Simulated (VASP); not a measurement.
# RbLuO2 (R-3m) in VASP: notebook

Runs on RbLuO2. Level: LDA. Tasks: single point.

Program: VASP 6.6.1. These are calculated values, not measurements. Logs are shortened: lines on timing, memory, paths and dates and some standing lists are left out, and cuts for length are marked.

## 1. The cell of the first run

Symmetry: R-3m, No. 166, trigonal system. Conventional cell: a = 3.258 Å, b = 3.258 Å, c = 18.351 Å, α = 90.00°, β = 90.00°, γ = 120.00°. Within 3.6 Å of Rb (site symmetry -3m) lie 6 O at 2.76 Å and 6 Rb at 3.26 Å and 6 Lu at 3.59 Å. Within 2.8 Å of Lu (site symmetry -3m) lie 6 O at 2.15 Å. Within 2.8 Å of O (site symmetry 3m) lie 3 Lu at 2.15 Å and 3 Rb at 2.76 Å and 3 O at 2.80 Å.

## 2. Single point, LDA

Contents of INCAR:

```
  PREC = Accurate
  ENCUT = 520
  EDIFF = 1E-7
  ISMEAR = 1
  SIGMA = 0.1
  LREAL = F
  LASPH = T
  NELM = 100
  ALGO = Normal
  ISIF = 2
  LWAVE = F
  LCHARG = F
  GGA = CA
  NBANDS = 31
```

Contents of KPOINTS:

```
Automatic mesh
0
Gamma
  6 6 6
```

Contents of POSCAR:

```
RbLuO2
1.0
    1.6290827514      0.9405557179      6.1170428232
   -1.6290827514      0.9405557179      6.1170428232
    0.0000000000     -1.8811018530      6.1170428232
Rb Lu O
1 1 2
Direct
    0.0000000000      0.0000000000      0.0000000000
    0.5000000000      0.5000000000      0.5000000000
    0.2230000000      0.2230000000      0.2230000000
    0.7770000000      0.7770000000      0.7770000000
```

Potentials or basis: VASP PAW PBE potentials, release 64 (Rb_sv, Lu, O).

Launch:

```
$ cat potpaw_PBE.64/Rb_sv/POTCAR potpaw_PBE.64/Lu/POTCAR potpaw_PBE.64/O/POTCAR > POTCAR
$ mpirun -np 1 vasp_std > vasp.out
```

OUTCAR:

```text
PREC = Accurate
   ENCUT = 520
   EDIFF = 1E-7
   ISMEAR = 1
   LREAL = F
   LASPH = T
   NELM = 100
   ISIF = 2
   GGA = CA

 ion  position               nearest neighbor table
   1  0.000  0.000  0.000-   4 2.76   4 2.76   3 2.76   3 2.76   4 2.76   3 2.76   2 3.59   2 3.59
                             2 3.59   2 3.59   2 3.59   2 3.59
   2  0.500  0.500  0.500-   3 2.15   3 2.15   4 2.15   4 2.15   3 2.15   4 2.15   1 3.59   1 3.59
                             1 3.59   1 3.59   1 3.59   1 3.59
   3  0.223  0.223  0.223-   2 2.15   2 2.15   2 2.15   1 2.76   1 2.76   1 2.76
   4  0.777  0.777  0.777-   2 2.15   2 2.15   2 2.15   1 2.76   1 2.76   1 2.76

  LATTYP: Found a trigonal (rhomboedric) cell.
 ALAT       =     6.3997475396
 COS(alpha) =     0.8704040392

  Lattice vectors:

 A1 = (   1.6290827514,   0.9405557179,   6.1170428232)
 A2 = (  -1.6290827514,   0.9405557179,   6.1170428232)
 A3 = (   0.0000000000,  -1.8811018530,   6.1170428232)

Analysis of symmetry for initial positions (statically):
=====================================================================
 Subroutine PRICEL returns:
 Original cell was already a primitive cell.

 Routine SETGRP: Setting up the symmetry group for a
 trigonal (rhombohedral) supercell.

 Subroutine GETGRP returns: Found 12 space group operations
 (whereof 12 operations were pure point group operations)
 out of a pool of 12 trial point group operations.

The static configuration has the point symmetry D_3d.

Analysis of symmetry for dynamics (positions and initial velocities):
=====================================================================
 Subroutine PRICEL returns:
 Original cell was already a primitive cell.

 Routine SETGRP: Setting up the symmetry group for a
 trigonal (rhombohedral) supercell.

 Subroutine GETGRP returns: Found 12 space group operations
 (whereof 12 operations were pure point group operations)
 out of a pool of 12 trial point group operations.

The dynamic configuration has the point symmetry D_3d.

 Subroutine INISYM returns: Found 12 space group operations
 (whereof 12 operations are pure point group operations),
 and found     1 'primitive' translations

----------------------------------------------------------------------------------------

                                     Primitive cell

  volume of cell :      56.2366

[... 85 lines left out ...]
   ICHARG =      2    charge: 1-file 2-atom 10-const
   ISPIN  =      1    spin polarized calculation?
   LNONCOLLINEAR =      F non collinear calculations
   LSORBIT =      F    spin-orbit coupling
   LASPH  =      T    aspherical Exc in radial PAW
   ENCUT  =  520.0 eV  38.22 Ry    6.18 a.u.  11.90 11.90 11.90*2*pi/ulx,y,z
   NELM   =    100;   NELMIN=  2; NELMDL= -5     # of ELM steps
   EDIFF  = 0.1E-06   stopping-criterion for ELM
   LREAL  =      F    real-space projection
   EDIFFG = 0.1E-05   stopping-criterion for IOM
   NSW    =      0    number of steps for IOM
   IBRION =     -1    ionic relax: 0-MD 1-quasi-New 2-CG
   NFREE  =      0    steps in history (QN), initial steepest desc. (CG)
   ISIF   =      2    stress and relaxation
   ISYM   =      2    0-nonsym 1-usesym 2-fastsym
   POTIM  = 0.5000    time-step for ionic-motion
   TEBEG  =    0.0;   TEEND  =   0.0 temperature during run
   PSTRESS=    0.0 pullay stress
   NELECT =      46.0000    total number of electrons
   NUPDOWN=      -1.0000    fix difference up-down
   EMIN   =  10.00;   EMAX   =-10.00  energy-range for DOS
   EFERMI =   0.00;   METHOD = LEGACY
   ISMEAR =     1;   SIGMA  =   0.10  broadening in eV -4-tet -1-fermi 0-gaus
   EFERMI_NEDOS =   21; number of points for ismear=-14 and -15
   IALGO  =     38    algorithm
   IMIX   =      4    mixing-type and parameters
     AMIX     =   0.40;   BMIX     =  1.00
     AMIX_MAG =   1.60;   BMIX_MAG =  1.00
  volume/ion in A,a.u.               =      14.06        94.88
  Fermi-wavevector in a.u.,A,eV,Ry     =   1.531044  2.893254 31.893375  2.344097
  Thomas-Fermi vector in A             =   2.638443
   LORBIT       =      0    0 simple, 1 ext, 2 COOP (PROOUT), +10 PAW based schemes
   GGA     = CA    functional components
   LHFCALC =     F    Hartree Fock is set to
   AEXX    =    0.0000 exact exchange contribution
   IVDW    =     0    specifies the selected vdW correction
   LEPSILON=     F    determine dielectric tensor
   LRPA    =     F    only Hartree local field effects (RPA)
 non-spin polarized calculation
 Methfessel and Paxton  Order N= 1 SIGMA  =   0.10
  energy-cutoff  :      520.00
  volume of cell :       56.24
 maximum number of plane-waves:      1536
   NGX = 23   NGY = 23   NGZ = 23

 number of electron      46.0000008 magnetization

 Free energy of the ion-electron system (eV)
  ---------------------------------------------------
  ext. energy  EPLUGINS =         0.00000000
  ---------------------------------------------------
  free energy    TOTEN  =       -28.76557512 eV

  energy without entropy =      -28.76600206  energy(sigma->0) =      -28.76571743

 E-fermi :   2.2920     XC(G=0): -11.8327

 val. band max:        2.2344915174   @ k =   0.0000   0.0000   0.0000
 cond. band min:       4.8522704956   @ k =   0.5000   0.5000   0.0000
 fundamental gap:      2.6177789782
 Fermi energy:         2.2920224140

 k-point     1 :       0.0000    0.0000    0.0000
  band No.  band energies     occupation
      1     -50.4182      2.00000
      2     -24.1107      2.00000
      3     -22.0220      2.00000
      4     -21.1234      2.00000
      5     -21.1234      2.00000
      6     -14.6335      2.00000
[... 805 lines left out ...]
     30      12.3020      0.00000
     31      12.9600      0.00000

 [... further k-points ...]
[... 5 lines left out ...]
  --------------------------------------------------------------------------------------
  -------------------------------------------------------------------------------------
  Total        5.8381160      5.8381304      5.5445071      0.0000000      0.0000029      0.0000000
  in kB      166.3276053    166.3280150    157.9627041      0.0000000      0.0000825      0.0000000
  external PRESSURE =     163.5394415 kB  Pullay stress =       0.0000000 kB

 VOLUME and BASIS-vectors are now :
 -----------------------------------------------------------------------------
  energy-cutoff  :      520.00
  volume of cell :       56.24
      direct lattice vectors                 reciprocal lattice vectors
     1.629082751  0.940555718  6.117042823     0.306921180  0.177200807  0.054492469
    -1.629082751  0.940555718  6.117042823    -0.306921180  0.177200807  0.054492469
     0.000000000 -1.881101853  6.117042823     0.000000000 -0.354401615  0.054492747

 POSITION                                       TOTAL-FORCE (eV/Angst)
 -----------------------------------------------------------------------------------
      0.00000      0.00000      0.00000         0.000000      0.000000      0.000000
      0.00000      0.00000      9.17556         0.000000      0.000000      0.000000
      0.00000      0.00000      4.09230         0.000000      0.000001      1.544915
      0.00000      0.00001     14.25883         0.000000     -0.000001     -1.544915
 -----------------------------------------------------------------------------------
    total drift:                                0.000000      0.000000      0.000000

  FREE ENERGIE OF THE ION-ELECTRON SYSTEM (eV)
  ---------------------------------------------------
  free  energy   TOTEN  =       -28.7655751210 eV

  energy  without entropy=      -28.7660020606  energy(sigma->0) =      -28.76571743
```

OSZICAR:

```text
N       E                     dE             d eps       ncg     rms          rms(c)
DAV:   1     0.355037405593E+03    0.35504E+03   -0.20413E+04  2883   0.454E+03
DAV:   2     0.790054442365E+01   -0.34714E+03   -0.32277E+03  2536   0.676E+02
DAV:   3    -0.307334424378E+02   -0.38634E+02   -0.37995E+02  2286   0.137E+02
DAV:   4    -0.335448019256E+02   -0.28114E+01   -0.28002E+01  3326   0.306E+01
DAV:   5    -0.335908533920E+02   -0.46051E-01   -0.46037E-01  2603   0.358E+00    0.163E+01
DAV:   6    -0.289041003338E+02    0.46868E+01   -0.15493E+01  3027   0.582E+01    0.104E+01
DAV:   7    -0.288899929160E+02    0.14107E-01   -0.25534E+00  3114   0.289E+01    0.630E+00
DAV:   8    -0.288388795931E+02    0.51113E-01   -0.14568E+00  3149   0.268E+01    0.195E+00
DAV:   9    -0.287609883269E+02    0.77891E-01   -0.41810E-01  3227   0.142E+01    0.639E-01
DAV:  10    -0.287655217384E+02   -0.45334E-02   -0.82630E-02  2455   0.174E+00    0.223E-01
DAV:  11    -0.287655724358E+02   -0.50697E-04   -0.24204E-03  3219   0.106E+00    0.492E-02
DAV:  12    -0.287655819231E+02   -0.94873E-05   -0.48898E-04  3024   0.360E-01    0.222E-02
DAV:  13    -0.287655754041E+02    0.65190E-05   -0.48818E-05  2973   0.148E-01    0.875E-03
DAV:  14    -0.287655753141E+02    0.90038E-07   -0.92032E-06  3022   0.573E-02    0.539E-03
DAV:  15    -0.287655751029E+02    0.21116E-06   -0.27537E-06  2939   0.206E-02    0.854E-04
DAV:  16    -0.287655751210E+02   -0.18015E-07   -0.21269E-07  1912   0.466E-03
   1 F= -.28765575E+02 E0= -.28765717E+02  d E =0.426940E-03
```

It took 2.4 min on 1 thread of Intel Xeon 6975P-C, shared host; peak memory 0.31 GiB.

Results:

```yaml
Free_energy: -28.7656 eV
Pressure: 16.4 GPa
Largest_force: 1.545 eV/Å
Band_gap_on_the_k_mesh: 2.62 eV, indirect (least direct gap 2.91 eV)
```

Forces on the atoms (eV/Å):
```
Rb   0.000  0.000  0.000
Lu   0.000  0.000  0.000
O    0.000  0.000  1.545
O    0.000  0.000 -1.545
```

Caveat: the PAW data sets were made with another functional, which shifts forces and pressure a little; spin-orbit coupling is left out, which moves the levels of the heavy elements. A k mesh can miss the band edges.

## 3. Single point, LDA

This run uses another cell than the first one, of 14.70 Å³/atom, 1.045 times its volume.

Contents of INCAR:

```
SYSTEM = RbLuO2
ALGO = Normal ; EDIFF = 1E-7
ENCUT = 520 ; GGA = CA
ISIF = 2 ; ISMEAR = 1
LASPH = .True. ; LCHARG = .False.
LREAL = .False. ; LWAVE = .False.
NBANDS = 31 ; NELM = 60
PREC = Accurate ; SIGMA = 0.1
```

Contents of KPOINTS:

```
k-points
0
Gamma
  6 6 6
  0 0 0
```

Contents of POSCAR:

```
RbLuO2
1.0
    1.6534010046      0.9545959329      6.2083554321
   -1.6534010046      0.9545959329      6.2083554321
    0.0000000000     -1.9091821400      6.2083554321
Rb Lu O
1 1 2
Direct
    0.0000000000      0.0000000000      0.0000000000
    0.5000000000      0.5000000000      0.5000000000
    0.2230000000      0.2230000000      0.2230000000
    0.7770000000      0.7770000000      0.7770000000
```

Potentials or basis: VASP PAW PBE potentials, release 64 (Rb_sv, Lu, O).

Launch:

```
$ cat potpaw_PBE.64/Rb_sv/POTCAR potpaw_PBE.64/Lu/POTCAR potpaw_PBE.64/O/POTCAR > POTCAR
$ mpirun -np 1 vasp_std > vasp.out
```

Run time: 2.8 min. Hardware: 1 thread of Intel Xeon 6975P-C, shared host; peak memory 0.32 GiB.

It converged, with:

```
Free energy            : -28.9662 eV
Pressure               : 8.7 GPa
Largest force          : 1.114 eV/Å
Band gap on the k mesh : 2.78 eV, indirect (least direct gap 3.08 eV)
```

Forces on the atoms (eV/Å):
```
Rb   0.000  0.000  0.000
Lu   0.000  0.000  0.000
O    0.000  0.000  1.114
O    0.000  0.000 -1.114
```

Stress tensor (GPa, compression positive):
```
8.65 0.00 0.00
0.00 8.65 0.00
0.00 0.00 8.93
```

Levels at points of the mesh, in eV from the valence-band top:
```tsv
k point	band 19	band 20	band 21	band 22	band 23	band 24	band 25	band 26	band 27	band 28
(0.00, 0.00, 0.00)	-1.60	-1.47	-0.09	0.00	0.00	3.49	4.89	6.12	6.12	8.08
(0.50, 0.00, 0.00)	-1.58	-1.57	-1.49	-0.69	-0.60	3.88	4.73	7.12	7.12	8.81
(0.50, 0.50, 0.00)	-1.57	-1.57	-1.29	-0.49	-0.29	2.78	6.14	6.61	8.55	8.72
(0.50, 0.50, 0.50)	-1.60	-1.47	-0.60	-0.07	-0.07	3.95	5.55	6.44	6.44	7.02
```

Caveat: the PAW data sets were made with another functional, which shifts forces and pressure a little; spin-orbit coupling is left out, which moves the levels of the heavy elements. A k mesh can miss the band edges.

## 4. Single point, LDA

This run uses another cell than the first one, of 15.34 Å³/atom, 1.091 times its volume.

Contents of INCAR:

```
  ALGO = Normal
  EDIFF = 1E-7
  ENCUT = 520
  GGA = CA
  ISIF = 2
  ISMEAR = 1
  LASPH = True
  LCHARG = False
  LREAL = False
  LWAVE = False
  NBANDS = 31
  NELM = 100
  PREC = Accurate
  SIGMA = 0.1
```

Contents of KPOINTS:

```
k-points
0
Gamma
  6 6 6
```

Contents of POSCAR:

```
RbLuO2
1.0
    1.6770242105      0.9682348604      6.2970582082
   -1.6770242105      0.9682348604      6.2970582082
    0.0000000000     -1.9364598559      6.2970582082
Rb Lu O
1 1 2
Direct
    0.0000000000      0.0000000000      0.0000000000
    0.5000000000      0.5000000000      0.5000000000
    0.2230000000      0.2230000000      0.2230000000
    0.7770000000      0.7770000000      0.7770000000
```

Launch:

```
$ cat potpaw_PBE.64/Rb_sv/POTCAR potpaw_PBE.64/Lu/POTCAR potpaw_PBE.64/O/POTCAR > POTCAR
$ mpirun -np 1 vasp_std > vasp.out
```

It took 3.9 min on 1 thread of Intel Xeon 6975P-C, shared host; peak memory 0.34 GiB.

It converged, with:

```
Free energy            : -29.0580 eV
Pressure               : 2.7 GPa
Largest force          : 0.744 eV/Å
Band gap on the k mesh : 2.92 eV, indirect (least direct gap 3.21 eV)
```

Forces on the atoms (eV/Å):
```
Rb   0.000  0.000  0.000
Lu   0.000  0.000  0.000
O    0.000  0.000  0.744
O    0.000  0.000 -0.744
```

Stress tensor (GPa, compression positive):
```
2.28 0.00 0.00
0.00 2.28 0.00
0.00 0.00 3.47
```

Levels at points of the mesh, in eV from the valence-band top:
```
           k point  band 20  band 21  band 22  band 23  band 24  band 25  band 26  band 27
(0.00, 0.00, 0.00)    -1.55    -0.09     0.00     0.00     3.35     4.87     6.12     6.12
(0.50, 0.00, 0.00)    -1.54    -1.46    -0.70    -0.61     3.98     4.75     7.01     7.05
(0.50, 0.50, 0.00)    -1.64    -1.32    -0.50    -0.29     2.92     6.07     6.55     8.40
(0.50, 0.50, 0.50)    -1.55    -0.64    -0.07    -0.07     3.92     5.37     6.40     6.40
```

Caveat: the PAW data sets were made with another functional, which shifts forces and pressure a little; spin-orbit coupling is left out, which moves the levels of the heavy elements. A k mesh can miss the band edges.

## 5. Overview

| cell | gap on the mesh (eV) | pressure (GPa) | largest force (eV/Å) |
| --- | --- | --- | --- |
| a = 6.400 Å, angles 29.5°, 4 atoms | 2.62 | 16.4 | 1.54 |
| a = 6.495 Å, angles 29.5°, 4 atoms | 2.78 | 8.7 | 1.11 |
| a = 6.588 Å, angles 29.5°, 4 atoms | 2.92 | 2.7 | 0.74 |

Alike in all rows: task single point; level LDA; potentials or basis VASP PAW PBE potentials, release 64 (Rb_sv, Lu, O); no spin polarisation; k mesh 6 × 6 × 6; cutoff (eV) 520; smearing methfessel-paxton 0.1 eV.

Caveats: the PAW data sets were made with another functional, which shifts forces and pressure a little; spin-orbit coupling is left out, which moves the levels of the heavy elements.

Absolute energies hang on the potentials; compare differences alone.
